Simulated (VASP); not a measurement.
# CsGeBr3 (Pm-3m) in VASP: a series of runs

CsGeBr3 is run at these levels: r2SCAN; tasks: single point, relaxation of volume and atoms at fixed shape.

Everything below comes from runs of VASP 6.6.1. Logs are shortened: lines on timing, memory, paths and dates and some standing lists are left out, and cuts for length are marked.

**1. The cell of the first run**

The structure is cubic, space group Pm-3m (No. 221). The conventional cell has a = 5.558 Å, b = 5.558 Å, c = 5.558 Å, α = 90.00°, β = 90.00°, γ = 90.00°. Within 5.2 Å of Cs (site symmetry m-3m) lie 12 Br at 3.93 Å and 8 Ge at 4.81 Å. Ge (site symmetry m-3m) has 6 Br at 2.78 Å within 3.7 Å. Br (site symmetry 4/mmm) has 2 Ge at 2.78 Å within 3.7 Å.

**2. Single point, r2SCAN**

Input file POSCAR:

```
CsGeBr3
1.0
    5.5579654553      0.0000000000      0.0000000000
    0.0000000000      5.5579654553      0.0000000000
    0.0000000000      0.0000000000      5.5579654553
Cs Ge Br
1 1 3
Direct
    0.0000000000      0.0000000000      0.0000000000
    0.5000000000      0.5000000000      0.5000000000
    0.5000000000      0.5000000000      0.0000000000
    0.5000000000      0.0000000000      0.5000000000
    0.0000000000      0.5000000000      0.5000000000
```

Input file INCAR.step1:

```
SYSTEM = CsGeBr3
PREC = Accurate ; ENCUT = 520
ISMEAR = -1 ; SIGMA = 0.05
LREAL = .False. ; LASPH = .True.
NELM = 60 ; NBANDS = 30
GGA = PE ; ALGO = Normal
EDIFF = 1E-4 ; LWAVE = .True.
LCHARG = .False.
```

Input file INCAR.step2:

```
SYSTEM = CsGeBr3
PREC = Accurate ; ENCUT = 520
EDIFF = 1E-6 ; ISMEAR = -1
SIGMA = 0.05 ; LREAL = .False.
LASPH = .True. ; NELM = 60
ALGO = Normal ; ISIF = 2
LWAVE = .False. ; LCHARG = .False.
METAGGA = R2SCAN ; LMIXTAU = .True.
NBANDS = 30 ; ISTART = 1
```

Input file KPOINTS:

```
Automatic mesh
0
Gamma
  4 4 4
  0 0 0
```

Potentials or basis: VASP PAW PBE potentials, release 64 (Cs_sv, Ge_d, Br).

Started as:

```sh
$ cat potpaw_PBE.64/Cs_sv/POTCAR potpaw_PBE.64/Ge_d/POTCAR potpaw_PBE.64/Br/POTCAR > POTCAR
$ cp INCAR.step1 INCAR
$ mpirun -np 1 vasp_std > vasp.out
$ cp INCAR.step2 INCAR
$ mpirun -np 1 vasp_std > vasp.out
```

OUTCAR:

```text
SYSTEM = CsGeBr3
   PREC = Accurate
   ENCUT = 520
   EDIFF = 1E-6
   ISMEAR = -1
   LREAL = .False.
   LASPH = .True.
   NELM = 60
   ISIF = 2
   METAGGA = R2SCAN
   ISTART = 1

 ion  position               nearest neighbor table
   1  0.000  0.000  0.000-
   2  0.500  0.500  0.500-   3 2.78   4 2.78   5 2.78   3 2.78   4 2.78   5 2.78
   3  0.500  0.500  0.000-   2 2.78   2 2.78
   4  0.500  0.000  0.500-   2 2.78   2 2.78
   5  0.000  0.500  0.500-   2 2.78   2 2.78

  LATTYP: Found a simple cubic cell.
 ALAT       =     5.5579654553

  Lattice vectors:

 A1 = (   5.5579654553,   0.0000000000,   0.0000000000)
 A2 = (   0.0000000000,   5.5579654553,   0.0000000000)
 A3 = (   0.0000000000,   0.0000000000,   5.5579654553)

Analysis of symmetry for initial positions (statically):
=====================================================================
 Subroutine PRICEL returns:
 Original cell was already a primitive cell.

 Routine SETGRP: Setting up the symmetry group for a
 simple cubic supercell.

 Subroutine GETGRP returns: Found 48 space group operations
 (whereof 48 operations were pure point group operations)
 out of a pool of 48 trial point group operations.

The static configuration has the point symmetry O_h .

Analysis of symmetry for dynamics (positions and initial velocities):
=====================================================================
 Subroutine PRICEL returns:
 Original cell was already a primitive cell.

 Routine SETGRP: Setting up the symmetry group for a
 simple cubic supercell.

 Subroutine GETGRP returns: Found 48 space group operations
 (whereof 48 operations were pure point group operations)
 out of a pool of 48 trial point group operations.

The dynamic configuration has the point symmetry O_h .

 Subroutine INISYM returns: Found 48 space group operations
 (whereof 48 operations are pure point group operations),
 and found     1 'primitive' translations

----------------------------------------------------------------------------------------

                                     Primitive cell

  volume of cell :     171.6910

  direct lattice vectors                    reciprocal lattice vectors
     5.557965455  0.000000000  0.000000000     0.179921953  0.000000000  0.000000000
     0.000000000  5.557965455  0.000000000     0.000000000  0.179921953  0.000000000
     0.000000000  0.000000000  5.557965455     0.000000000  0.000000000  0.179921953

  length of vectors
     5.557965455  5.557965455  5.557965455     0.179921953  0.179921953  0.179921953

  position of ions in fractional coordinates (direct lattice)
     0.000000000  0.000000000  0.000000000
     0.500000000  0.500000000  0.500000000
     0.500000000  0.500000000  0.000000000
     0.500000000  0.000000000  0.500000000
     0.000000000  0.500000000  0.500000000

  ion indices of the primitive-cell ions
   primitive index   ion index
                 1           1
                 2           2
                 3           3
                 4           4
                 5           5

----------------------------------------------------------------------------------------

 KPOINTS: Automatic mesh

Automatic generation of k-mesh.
 Grid dimensions read from file:
 generate k-points for:    4    4    4

 Generating k-lattice:

  Cartesian coordinates                     Fractional coordinates (reciprocal lattice)
     0.044980488  0.000000000  0.000000000     0.250000000  0.000000000  0.000000000
     0.000000000  0.044980488  0.000000000     0.000000000  0.250000000  0.000000000
     0.000000000  0.000000000  0.044980488     0.000000000  0.000000000  0.250000000

  Length of vectors
     0.044980488  0.044980488  0.044980488

  Shift w.r.t. Gamma in fractional coordinates (k-lattice)
     0.000000000  0.000000000  0.000000000

 Subroutine IBZKPT returns following result:
 ===========================================

 Found     10 irreducible k-points:

 Following reciprocal coordinates:
            Coordinates               Weight
  0.000000  0.000000  0.000000      1.000000
  0.250000  0.000000  0.000000      6.000000
  0.500000  0.000000  0.000000      3.000000
  0.250000  0.250000  0.000000     12.000000
  0.500000  0.250000  0.000000     12.000000
  0.500000  0.500000  0.000000      3.000000
  0.250000  0.250000  0.250000      8.000000
  0.500000  0.250000  0.250000     12.000000
  0.500000  0.500000  0.250000      6.000000
  0.500000  0.500000  0.500000      1.000000
   k-points           NKPTS =     10   k-points in BZ     NKDIM =     10   number of bands    NBANDS=     30
   number of dos      NEDOS =    301   number of ions     NIONS =      5
   total plane-waves  NPLWV =  74088
   dimension x,y,z NGX =    42 NGY =   42 NGZ =   42
   dimension x,y,z NGXF=    84 NGYF=   84 NGZF=   84
   ions per type =               1   1   3
   NGX,Y,Z   is equivalent  to a cutoff of  12.56, 12.56, 12.56 a.u.
   NGXF,Y,Z  is equivalent  to a cutoff of  25.13, 25.13, 25.13 a.u.
 SYSTEM =  CsGeBr3
   PREC   = accura    normal or accurate (medium, high low for compatibility)
   ISTART =      1    job   : 0-new  1-cont  2-samecut
   ICHARG =      0    charge: 1-file 2-atom 10-const
   ISPIN  =      1    spin polarized calculation?
   LNONCOLLINEAR =      F non collinear calculations
   LSORBIT =      F    spin-orbit coupling
   LASPH  =      T    aspherical Exc in radial PAW
   ENCUT  =  520.0 eV  38.22 Ry    6.18 a.u.  10.33 10.33 10.33*2*pi/ulx,y,z
   NELM   =     60;   NELMIN=  2; NELMDL=  0     # of ELM steps
   EDIFF  = 0.1E-05   stopping-criterion for ELM
   LREAL  =      F    real-space projection
   EDIFFG = 0.1E-04   stopping-criterion for IOM
   NSW    =      0    number of steps for IOM
   IBRION =     -1    ionic relax: 0-MD 1-quasi-New 2-CG
   NFREE  =      0    steps in history (QN), initial steepest desc. (CG)
   ISIF   =      2    stress and relaxation
   ISYM   =      2    0-nonsym 1-usesym 2-fastsym
   POTIM  = 0.5000    time-step for ionic-motion
   TEBEG  =    0.0;   TEEND  =   0.0 temperature during run
   PSTRESS=    0.0 pullay stress
   NELECT =      44.0000    total number of electrons
   NUPDOWN=      -1.0000    fix difference up-down
   EMIN   =  10.00;   EMAX   =-10.00  energy-range for DOS
   EFERMI =   0.00;   METHOD = LEGACY
   ISMEAR =    -1;   SIGMA  =   0.05  broadening in eV -4-tet -1-fermi 0-gaus
   EFERMI_NEDOS =   21; number of points for ismear=-14 and -15
   IALGO  =     38    algorithm
   IMIX   =      4    mixing-type and parameters
     AMIX     =   0.40;   BMIX     =  1.00
     AMIX_MAG =   1.60;   BMIX_MAG =  1.00
  volume/ion in A,a.u.               =      34.34       231.73
  Fermi-wavevector in a.u.,A,eV,Ry     =   1.039864  1.965058 14.712213  1.081317
  Thomas-Fermi vector in A             =   2.174414
   LORBIT       =      0    0 simple, 1 ext, 2 COOP (PROOUT), +10 PAW based schemes
   METAGGA = R2SCAN    functional components
   LHFCALC =     F    Hartree Fock is set to
   AEXX    =    0.0000 exact exchange contribution
   IVDW    =     0    specifies the selected vdW correction
   LEPSILON=     F    determine dielectric tensor
   LRPA    =     F    only Hartree local field effects (RPA)
 non-spin polarized calculation
  energy-cutoff  :      520.00
  volume of cell :      171.69
 maximum number of plane-waves:      4680
 NGX is ok and might be reduce to    42
   NGX = 21   NGY = 21   NGZ = 21

 number of electron      43.9999997 magnetization

 Free energy of the ion-electron system (eV)
  ---------------------------------------------------
  ext. energy  EPLUGINS =         0.00000000
  ---------------------------------------------------
  free energy    TOTEN  =       -84.71649141 eV

  energy without entropy =      -84.71646671  energy(sigma->0) =      -84.71647906

 E-fermi :   1.9998     XC(G=0):  -8.6456

 val. band max:        1.6501913445   @ k =   0.5000   0.5000   0.5000
 cond. band min:       2.4053112583   @ k =   0.5000   0.5000   0.5000
 fundamental gap:      0.7551199138
 Fermi energy:         1.9997807978

 k-point     1 :       0.0000    0.0000    0.0000
  band No.  band energies     occupation
      1     -24.5415      2.00000
      2     -24.5415      2.00000
      3     -24.5270      2.00000
      4     -24.5270      2.00000
      5     -24.5270      2.00000
      6     -20.4493      2.00000
[... 22 lines left out ...]
     29       7.2374      0.00000
     30       7.2374      0.00000

 k-point     2 :       0.2500    0.0000    0.0000
  band No.  band energies     occupation
      1     -24.5414      2.00000
      2     -24.5408      2.00000
      3     -24.5271      2.00000
      4     -24.5271      2.00000
      5     -24.5270      2.00000
      6     -20.4476      2.00000
[... 22 lines left out ...]
     29       6.8673      0.00000
     30       7.4814      0.00000

 k-point     3 :       0.5000    0.0000    0.0000
  band No.  band energies     occupation
      1     -24.5414      2.00000
      2     -24.5402      2.00000
      3     -24.5271      2.00000
      4     -24.5271      2.00000
      5     -24.5270      2.00000
      6     -20.4458      2.00000
[... 22 lines left out ...]
     29       7.4385      0.00000
     30       7.8143      0.00000

 k-point     4 :       0.2500    0.2500    0.0000
  band No.  band energies     occupation
      1     -24.5411      2.00000
      2     -24.5405      2.00000
      3     -24.5271      2.00000
      4     -24.5271      2.00000
      5     -24.5271      2.00000
      6     -20.4460      2.00000
[... 22 lines left out ...]
     29       7.4024      0.00000
     30       7.7241      0.00000

 k-point     5 :       0.5000    0.2500    0.0000
  band No.  band energies     occupation
      1     -24.5410      2.00000
      2     -24.5400      2.00000
      3     -24.5271      2.00000
      4     -24.5271      2.00000
      5     -24.5271      2.00000
      6     -20.4444      2.00000
[... 22 lines left out ...]
     29       7.8761      0.00000
     30       8.3032      0.00000

 k-point     6 :       0.5000    0.5000    0.0000
  band No.  band energies     occupation
      1     -24.5408      2.00000
      2     -24.5396      2.00000
      3     -24.5272      2.00000
      4     -24.5271      2.00000
      5     -24.5271      2.00000
      6     -20.4431      2.00000
[... 22 lines left out ...]
     29       8.4579      0.00000
     30       8.4769      0.00000

 k-point     7 :       0.2500    0.2500    0.2500
  band No.  band energies     occupation
      1     -24.5405      2.00000
      2     -24.5405      2.00000
      3     -24.5271      2.00000
      4     -24.5271      2.00000
      5     -24.5271      2.00000
      6     -20.4446      2.00000
[... 22 lines left out ...]
     29       8.1272      0.00000
     30       8.1272      0.00000

 k-point     8 :       0.5000    0.2500    0.2500
  band No.  band energies     occupation
      1     -24.5405      2.00000
      2     -24.5399      2.00000
      3     -24.5271      2.00000
      4     -24.5271      2.00000
      5     -24.5271      2.00000
      6     -20.4432      2.00000
[... 22 lines left out ...]
     29       7.8198      0.00000
     30       8.1114      0.00000

 k-point     9 :       0.5000    0.5000    0.2500
  band No.  band energies     occupation
      1     -24.5402      2.00000
      2     -24.5396      2.00000
      3     -24.5272      2.00000
      4     -24.5271      2.00000
      5     -24.5271      2.00000
      6     -20.4420      2.00000
[... 22 lines left out ...]
     29       7.4907      0.00000
     30       8.1265      0.00000

 k-point    10 :       0.5000    0.5000    0.5000
  band No.  band energies     occupation
      1     -24.5396      2.00000
      2     -24.5396      2.00000
      3     -24.5272      2.00000
      4     -24.5272      2.00000
      5     -24.5272      2.00000
      6     -20.4410      2.00000
[... 22 lines left out ...]
     29       7.0702      0.00000
     30       8.6397      0.00000

------------------------ aborting loop because EDIFF is reached ----------------------------------------

  FORCE on cell =-STRESS in cart. coord.  units (eV):
  Direction    XX          YY          ZZ          XY          YZ          ZX
  --------------------------------------------------------------------------------------
  -------------------------------------------------------------------------------------
  Total       -0.0115535     -0.0115535     -0.0115535     -0.0000000      0.0000000      0.0000000
  in kB       -0.1078141     -0.1078141     -0.1078141     -0.0000000      0.0000000      0.0000000
  external PRESSURE =      -0.1078141 kB  Pullay stress =       0.0000000 kB

 VOLUME and BASIS-vectors are now :
 -----------------------------------------------------------------------------
  energy-cutoff  :      520.00
  volume of cell :      171.69
      direct lattice vectors                 reciprocal lattice vectors
     5.557965455  0.000000000  0.000000000     0.179921953  0.000000000  0.000000000
     0.000000000  5.557965455  0.000000000     0.000000000  0.179921953  0.000000000
     0.000000000  0.000000000  5.557965455     0.000000000  0.000000000  0.179921953

 POSITION                                       TOTAL-FORCE (eV/Angst)
 -----------------------------------------------------------------------------------
      0.00000      0.00000      0.00000         0.000000      0.000000      0.000000
      2.77898      2.77898      2.77898         0.000000      0.000000      0.000000
      2.77898      2.77898      0.00000         0.000000      0.000000      0.000000
      2.77898      0.00000      2.77898         0.000000      0.000000      0.000000
      0.00000      2.77898      2.77898         0.000000      0.000000      0.000000
 -----------------------------------------------------------------------------------
    total drift:                                0.000000     -0.000000     -0.000000

  FREE ENERGIE OF THE ION-ELECTRON SYSTEM (eV)
  ---------------------------------------------------
  free  energy   TOTEN  =       -84.7164914084 eV

  energy  without entropy=      -84.7164667113  energy(sigma->0) =      -84.71647906
```

It took 5.3 min on 1 thread of Intel Xeon 8259CL, shared host; peak memory 0.31 GiB.

What came out:

```
Free energy            : -84.7165 eV
Pressure               : 0.0 GPa
Band gap on the k mesh : 0.76 eV
```

Levels at points of the mesh, in eV from the valence-band top:
```csv
k point,band 18,band 19,band 20,band 21,band 22,band 23,band 24,band 25,band 26,band 27
"(0.00, 0.00, 0.00)",-2.72,-2.72,-2.48,-2.48,-2.48,3.61,4.15,4.15,4.89,4.89
"(0.50, 0.00, 0.00)",-2.94,-2.91,-2.69,-2.69,-1.87,1.65,5.14,5.22,5.22,5.47
"(0.50, 0.50, 0.00)",-3.05,-3.05,-3.03,-2.09,-0.92,1.26,1.26,4.86,5.79,6.07
"(0.50, 0.50, 0.50)",-3.02,-2.07,-2.07,-2.07,0.00,0.76,0.76,0.76,5.15,5.42
```

Caveat: semilocal functionals underestimate gaps, and a narrow one can read as zero; the PAW data sets were made with another functional, which shifts forces and pressure a little; spin-orbit coupling is left out, which moves the levels of the heavy elements.

(Continued in part 2 of 2.)
